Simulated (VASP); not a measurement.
# CsO (Immm) in VASP: single point with r2SCAN

Aim: the single point of CsO with r2SCAN.

All numbers are computed with VASP 6.6.1; they aren't measurements. Logs are shortened: lines on timing, memory, paths and dates and some standing lists are left out, and cuts for length are marked.

## Step 1: The cell of the first run

It takes space group Immm (No. 71, orthorhombic). The conventional cell has a = 4.316 Å, b = 6.456 Å, c = 7.243 Å, α = 90.00°, β = 90.00°, γ = 90.00°. Cs (site symmetry mm2) has 6 O at 2.91 to 3.07 Å and 2 Cs at 3.61 to 3.63 Å within 3.8 Å. O (site symmetry m2m) has 1 O at 1.49 Å within 2.0 Å.

## Step 2: Single point, r2SCAN (uniaxial z strain -4.0%)

Input file POSCAR:

```
CsO
1.0
   -2.1579538075      3.2278751962      3.6216825306
    2.1579538075     -3.2278751962      3.6216825306
    2.1579538075      3.2278751962     -3.6216825306
Cs O
2 2
Direct
    0.2506224990      0.2506224990      0.0000000000
    0.7493775010      0.7493775010      0.0000000000
    0.6156445178      0.0000000000      0.6156445178
    0.3843554822      0.0000000000      0.3843554822
```

Input file INCAR.step1:

```
PREC     = Accurate       # precision mode
ENCUT    = 520            # plane-wave cutoff, eV
ISMEAR   = 0              # smearing method
SIGMA    = 0.01           # smearing width, eV
LREAL    = False          # projectors in reciprocal space
LASPH    = True           # aspherical terms in the spheres
NELM     = 100            # most SCF steps
NBANDS   = 23             # bands
GGA      = PE             # functional
ALGO     = Normal         # electronic algorithm
EDIFF    = 1E-4           # SCF threshold, eV
LWAVE    = True           # write WAVECAR
LCHARG   = False          # write CHGCAR
```

Input file INCAR.step2:

```
PREC     = Accurate       # precision mode
ENCUT    = 520            # plane-wave cutoff, eV
EDIFF    = 1E-7           # SCF threshold, eV
ISMEAR   = 0              # smearing method
SIGMA    = 0.01           # smearing width, eV
LREAL    = False          # projectors in reciprocal space
LASPH    = True           # aspherical terms in the spheres
NELM     = 100            # most SCF steps
ALGO     = Normal         # electronic algorithm
ISIF     = 2              # what is computed and relaxed
LWAVE    = False          # write WAVECAR
LCHARG   = True           # write CHGCAR
METAGGA  = R2SCAN         # meta-GGA
LMIXTAU  = True         
LELF     = True           # ELF
LVHAR    = True         
NBANDS   = 23             # bands
ISTART   = 1
```

Input file KPOINTS:

```
regular mesh
0
Gamma
  8 8 8
```

Potentials or basis: VASP PAW PBE potentials, release 64 (Cs_sv, O).

Command:

```sh
$ cat potpaw_PBE.64/Cs_sv/POTCAR potpaw_PBE.64/O/POTCAR > POTCAR
$ cp INCAR.step1 INCAR
$ mpirun -np 1 vasp_std > vasp.out
$ cp INCAR.step2 INCAR
$ mpirun -np 1 vasp_std > vasp.out
```

OUTCAR:

```text
PREC = Accurate
   ENCUT = 520
   EDIFF = 1E-7
   ISMEAR = 0
   LREAL = False
   LASPH = True
   NELM = 100
   ISIF = 2
   METAGGA = R2SCAN
   ISTART = 1

 ion  position               nearest neighbor table
   1  0.251  0.251  0.000-
   2  0.749  0.749  0.000-
   3  0.616  0.000  0.616-   4 1.49
   4  0.384  0.000  0.384-   3 1.49

  LATTYP: Found a body centered orthorhombic cell.
 ALAT       =     4.3159076150
 B/A-ratio  =     1.4958036567
 C/A-ratio  =     1.6782947429

  Lattice vectors:

 A1 = (  -2.1579538075,   3.2278751962,   3.6216825306)
 A2 = (   2.1579538075,  -3.2278751962,   3.6216825306)
 A3 = (   2.1579538075,   3.2278751962,  -3.6216825306)

Analysis of symmetry for initial positions (statically):
=====================================================================
 Subroutine PRICEL returns:
 Original cell was already a primitive cell.

 Routine SETGRP: Setting up the symmetry group for a
 body centered orthorhombic supercell.

 Subroutine GETGRP returns: Found  8 space group operations
 (whereof  8 operations were pure point group operations)
 out of a pool of  8 trial point group operations.

The static configuration has the point symmetry D_2h.

Analysis of symmetry for dynamics (positions and initial velocities):
=====================================================================
 Subroutine PRICEL returns:
 Original cell was already a primitive cell.

 Routine SETGRP: Setting up the symmetry group for a
 body centered orthorhombic supercell.

 Subroutine GETGRP returns: Found  8 space group operations
 (whereof  8 operations were pure point group operations)
 out of a pool of  8 trial point group operations.

The dynamic configuration has the point symmetry D_2h.

 Subroutine INISYM returns: Found  8 space group operations
 (whereof  8 operations are pure point group operations),
 and found     1 'primitive' translations

----------------------------------------------------------------------------------------

                                     Primitive cell

  volume of cell :     100.9088

  direct lattice vectors                    reciprocal lattice vectors
    -2.157953808  3.227875196  3.621682531     0.000000000  0.154900661  0.138057380
     2.157953808 -3.227875196  3.621682531     0.231700974  0.000000000  0.138057380
     2.157953808  3.227875196 -3.621682531     0.231700974  0.154900661  0.000000000

  length of vectors
     5.309663574  5.309663574  5.309663574     0.207494710  0.269713147  0.278710524

  position of ions in fractional coordinates (direct lattice)
     0.250622499  0.250622499  0.000000000
     0.749377501  0.749377501  0.000000000
     0.615644518  0.000000000  0.615644518
     0.384355482  0.000000000  0.384355482

  ion indices of the primitive-cell ions
   primitive index   ion index
                 1           1
                 2           2
                 3           3
                 4           4

----------------------------------------------------------------------------------------

 KPOINTS: regular mesh

Automatic generation of k-mesh.
 Grid dimensions read from file:
 generate k-points for:    8    8    8

 Generating k-lattice:

  Cartesian coordinates                     Fractional coordinates (reciprocal lattice)
     0.000000000  0.019362583  0.017257172     0.125000000  0.000000000  0.000000000
     0.028962622  0.000000000  0.017257172     0.000000000  0.125000000  0.000000000
     0.028962622  0.019362583  0.000000000     0.000000000  0.000000000  0.125000000

  Length of vectors
     0.025936839  0.033714143  0.034838816

  Shift w.r.t. Gamma in fractional coordinates (k-lattice)
     0.000000000  0.000000000  0.000000000

 Subroutine IBZKPT returns following result:
 ===========================================

 Found     95 irreducible k-points:

 Following reciprocal coordinates:
            Coordinates               Weight
  0.000000  0.000000  0.000000      1.000000
  0.125000  0.000000  0.000000      4.000000
  0.250000  0.000000  0.000000      4.000000
  0.375000  0.000000  0.000000      4.000000
  0.500000  0.000000  0.000000      2.000000
  0.000000  0.125000  0.000000      4.000000
[... 16 lines left out ...]
  0.125000  0.375000  0.000000      8.000000
  0.250000  0.375000  0.000000      8.000000
 [... further k-points ...]
   k-points           NKPTS =     95   k-points in BZ     NKDIM =     95   number of bands    NBANDS=     23
   number of dos      NEDOS =    301   number of ions     NIONS =      4
   total plane-waves  NPLWV =  64000
   dimension x,y,z NGX =    40 NGY =   40 NGZ =   40
   dimension x,y,z NGXF=    80 NGYF=   80 NGZF=   80
   ions per type =               2   2
   NGX,Y,Z   is equivalent  to a cutoff of  12.52, 12.52, 12.52 a.u.
   NGXF,Y,Z  is equivalent  to a cutoff of  25.05, 25.05, 25.05 a.u.
 SYSTEM =  unknown system
   PREC   = accura    normal or accurate (medium, high low for compatibility)
   ISTART =      1    job   : 0-new  1-cont  2-samecut
   ICHARG =      0    charge: 1-file 2-atom 10-const
   ISPIN  =      1    spin polarized calculation?
   LNONCOLLINEAR =      F non collinear calculations
   LSORBIT =      F    spin-orbit coupling
   LASPH  =      T    aspherical Exc in radial PAW
   ENCUT  =  520.0 eV  38.22 Ry    6.18 a.u.   9.87  9.87  9.87*2*pi/ulx,y,z
   NELM   =    100;   NELMIN=  2; NELMDL=  0     # of ELM steps
   EDIFF  = 0.1E-06   stopping-criterion for ELM
   LREAL  =      F    real-space projection
   EDIFFG = 0.1E-05   stopping-criterion for IOM
   NSW    =      0    number of steps for IOM
   IBRION =     -1    ionic relax: 0-MD 1-quasi-New 2-CG
   NFREE  =      0    steps in history (QN), initial steepest desc. (CG)
   ISIF   =      2    stress and relaxation
   ISYM   =      2    0-nonsym 1-usesym 2-fastsym
   POTIM  = 0.5000    time-step for ionic-motion
   TEBEG  =    0.0;   TEEND  =   0.0 temperature during run
   PSTRESS=    0.0 pullay stress
   NELECT =      30.0000    total number of electrons
   NUPDOWN=      -1.0000    fix difference up-down
   EMIN   =  10.00;   EMAX   =-10.00  energy-range for DOS
   EFERMI =   0.00;   METHOD = LEGACY
   ISMEAR =     0;   SIGMA  =   0.01  broadening in eV -4-tet -1-fermi 0-gaus
   EFERMI_NEDOS =   21; number of points for ismear=-14 and -15
   IALGO  =     38    algorithm
   IMIX   =      4    mixing-type and parameters
     AMIX     =   0.40;   BMIX     =  1.00
     AMIX_MAG =   1.60;   BMIX_MAG =  1.00
  volume/ion in A,a.u.               =      25.23       170.24
  Fermi-wavevector in a.u.,A,eV,Ry     =   1.092628  2.064767 16.243112  1.193835
  Thomas-Fermi vector in A             =   2.228897
   LORBIT       =      0    0 simple, 1 ext, 2 COOP (PROOUT), +10 PAW based schemes
   METAGGA = R2SCAN    functional components
   LHFCALC =     F    Hartree Fock is set to
   AEXX    =    0.0000 exact exchange contribution
   IVDW    =     0    specifies the selected vdW correction
   LEPSILON=     F    determine dielectric tensor
   LRPA    =     F    only Hartree local field effects (RPA)
 non-spin polarized calculation
 Gauss-broadening in eV      SIGMA  =   0.01
  energy-cutoff  :      520.00
  volume of cell :      100.91
 maximum number of plane-waves:      2734
   NGX = 19   NGY = 19   NGZ = 19

 number of electron      30.0000001 magnetization

 Free energy of the ion-electron system (eV)
  ---------------------------------------------------
  ext. energy  EPLUGINS =         0.00000000
  ---------------------------------------------------
  free energy    TOTEN  =       -66.55261830 eV

  energy without entropy =      -66.55261830  energy(sigma->0) =      -66.55261830

 E-fermi :   2.5576     XC(G=0):  -9.1879

 val. band max:        2.4236861076   @ k =   0.0000   0.0000   0.0000
 cond. band min:       4.6247601375   @ k =   0.1250  -0.1250   0.1250
 fundamental gap:      2.2010740299
 Fermi energy:         2.5575707203

 k-point     1 :       0.0000    0.0000    0.0000
  band No.  band energies     occupation
      1     -20.6229      2.00000
      2     -19.7315      2.00000
      3     -18.8052      2.00000
      4     -12.9052      2.00000
      5      -7.3114      2.00000
      6      -7.2330      2.00000
[... 15 lines left out ...]
     22       9.0735      0.00000
     23       9.5407      0.00000

 k-point     2 :       0.1250    0.0000    0.0000
  band No.  band energies     occupation
      1     -20.5918      2.00000
      2     -19.7585      2.00000
      3     -18.8181      2.00000
      4     -12.9096      2.00000
      5      -7.2562      2.00000
      6      -7.1704      2.00000
[... 15 lines left out ...]
     22       9.0668      0.00000
     23       9.6573      0.00000

 k-point     3 :       0.2500    0.0000    0.0000
  band No.  band energies     occupation
      1     -20.5045      2.00000
      2     -19.8365      2.00000
      3     -18.8484      2.00000
      4     -12.9184      2.00000
      5      -7.1320      2.00000
      6      -6.9792      2.00000
[... 15 lines left out ...]
     22       9.0497      0.00000
     23       9.6615      0.00000

 k-point     4 :       0.3750    0.0000    0.0000
  band No.  band energies     occupation
      1     -20.3842      2.00000
      2     -19.9488      2.00000
      3     -18.8776      2.00000
      4     -12.9251      2.00000
      5      -6.9541      2.00000
      6      -6.7471      2.00000
[... 15 lines left out ...]
     22       9.0325      0.00000
     23       9.6037      0.00000

 k-point     5 :       0.5000    0.0000    0.0000
  band No.  band energies     occupation
      1     -20.3071      2.00000
      2     -20.0229      2.00000
      3     -18.8893      2.00000
      4     -12.9272      2.00000
      5      -6.7581      2.00000
      6      -6.7241      2.00000
[... 434 lines left out ...]
 k-point    22 :       0.0000    0.3750    0.0000
  band No.  band energies     occupation
      1     -20.1834      2.00000
      2     -19.8628      2.00000
      3     -19.1314      2.00000
      4     -12.9290      2.00000
      5      -7.1223      2.00000
      6      -7.0031      2.00000
[... 15 lines left out ...]
     22       9.3704      0.00000
     23      10.0460      0.00000

 k-point    23 :       0.1250    0.3750    0.0000
  band No.  band energies     occupation
      1     -20.1022      2.00000
      2     -19.9214      2.00000
      3     -19.1631      2.00000
      4     -12.9328      2.00000
      5      -7.1667      2.00000
      6      -6.8994      2.00000
[... 15 lines left out ...]
     22       9.7400      0.00000
     23       9.9678      0.00000

 k-point    24 :       0.2500    0.3750    0.0000
  band No.  band energies     occupation
      1     -20.0163      2.00000
      2     -19.9800      2.00000
      3     -19.1983      2.00000
      4     -12.9242      2.00000
      5      -7.3108      2.00000
      6      -7.1833      2.00000
[... 15 lines left out ...]
     22       9.9803      0.00000
     23      10.2318      0.00000

 [... further k-points ...]
[... 5 lines left out ...]
  --------------------------------------------------------------------------------------
  -------------------------------------------------------------------------------------
  Total        0.6913581      0.8475060      1.8647818      0.0000000      0.0000000      0.0000000
  in kB       10.9770191     13.4562516     29.6080200      0.0000000      0.0000000      0.0000000
  external PRESSURE =      18.0137636 kB  Pullay stress =       0.0000000 kB

 VOLUME and BASIS-vectors are now :
 -----------------------------------------------------------------------------
  energy-cutoff  :      520.00
  volume of cell :      100.91
      direct lattice vectors                 reciprocal lattice vectors
    -2.157953808  3.227875196  3.621682531     0.000000000  0.154900661  0.138057380
     2.157953808 -3.227875196  3.621682531     0.231700974  0.000000000  0.138057380
     2.157953808  3.227875196 -3.621682531     0.231700974  0.154900661  0.000000000

 POSITION                                       TOTAL-FORCE (eV/Angst)
 -----------------------------------------------------------------------------------
      0.00000      0.00000      1.81535        -0.000000     -0.000000     -0.037374
      0.00000      0.00000      5.42801         0.000000      0.000000      0.037374
      0.00000      3.97445      0.00000         0.000000      0.288058      0.000000
      0.00000      2.48130      0.00000         0.000000     -0.288058      0.000000
 -----------------------------------------------------------------------------------
    total drift:                                0.000000      0.000000      0.000000

  FREE ENERGIE OF THE ION-ELECTRON SYSTEM (eV)
  ---------------------------------------------------
  free  energy   TOTEN  =       -66.5526182995 eV

  energy  without entropy=      -66.5526182995  energy(sigma->0) =      -66.55261830
```

Wall time 7.7 min (1 thread of Intel Xeon Platinum 8559C (Emerald Rapids), shared host); peak memory 0.37 GiB.

What came out:

```
Free energy            : -66.5526 eV
Pressure               : 1.8 GPa
Largest force          : 0.288 eV/Å
Band gap on the k mesh : 2.20 eV, indirect (least direct gap 2.35 eV)
```

Forces in eV/Å, atoms in the order of the input:
```
Cs   0.000  0.000 -0.037
Cs   0.000  0.000  0.037
O    0.000  0.288  0.000
O    0.000 -0.288  0.000
```

Caveat: the cell differs from its parent crystal (uniaxial z strain -4.0%); the PAW data sets were made with another functional, which shifts forces and pressure a little; spin-orbit coupling is left out, which moves the levels of the heavy elements.
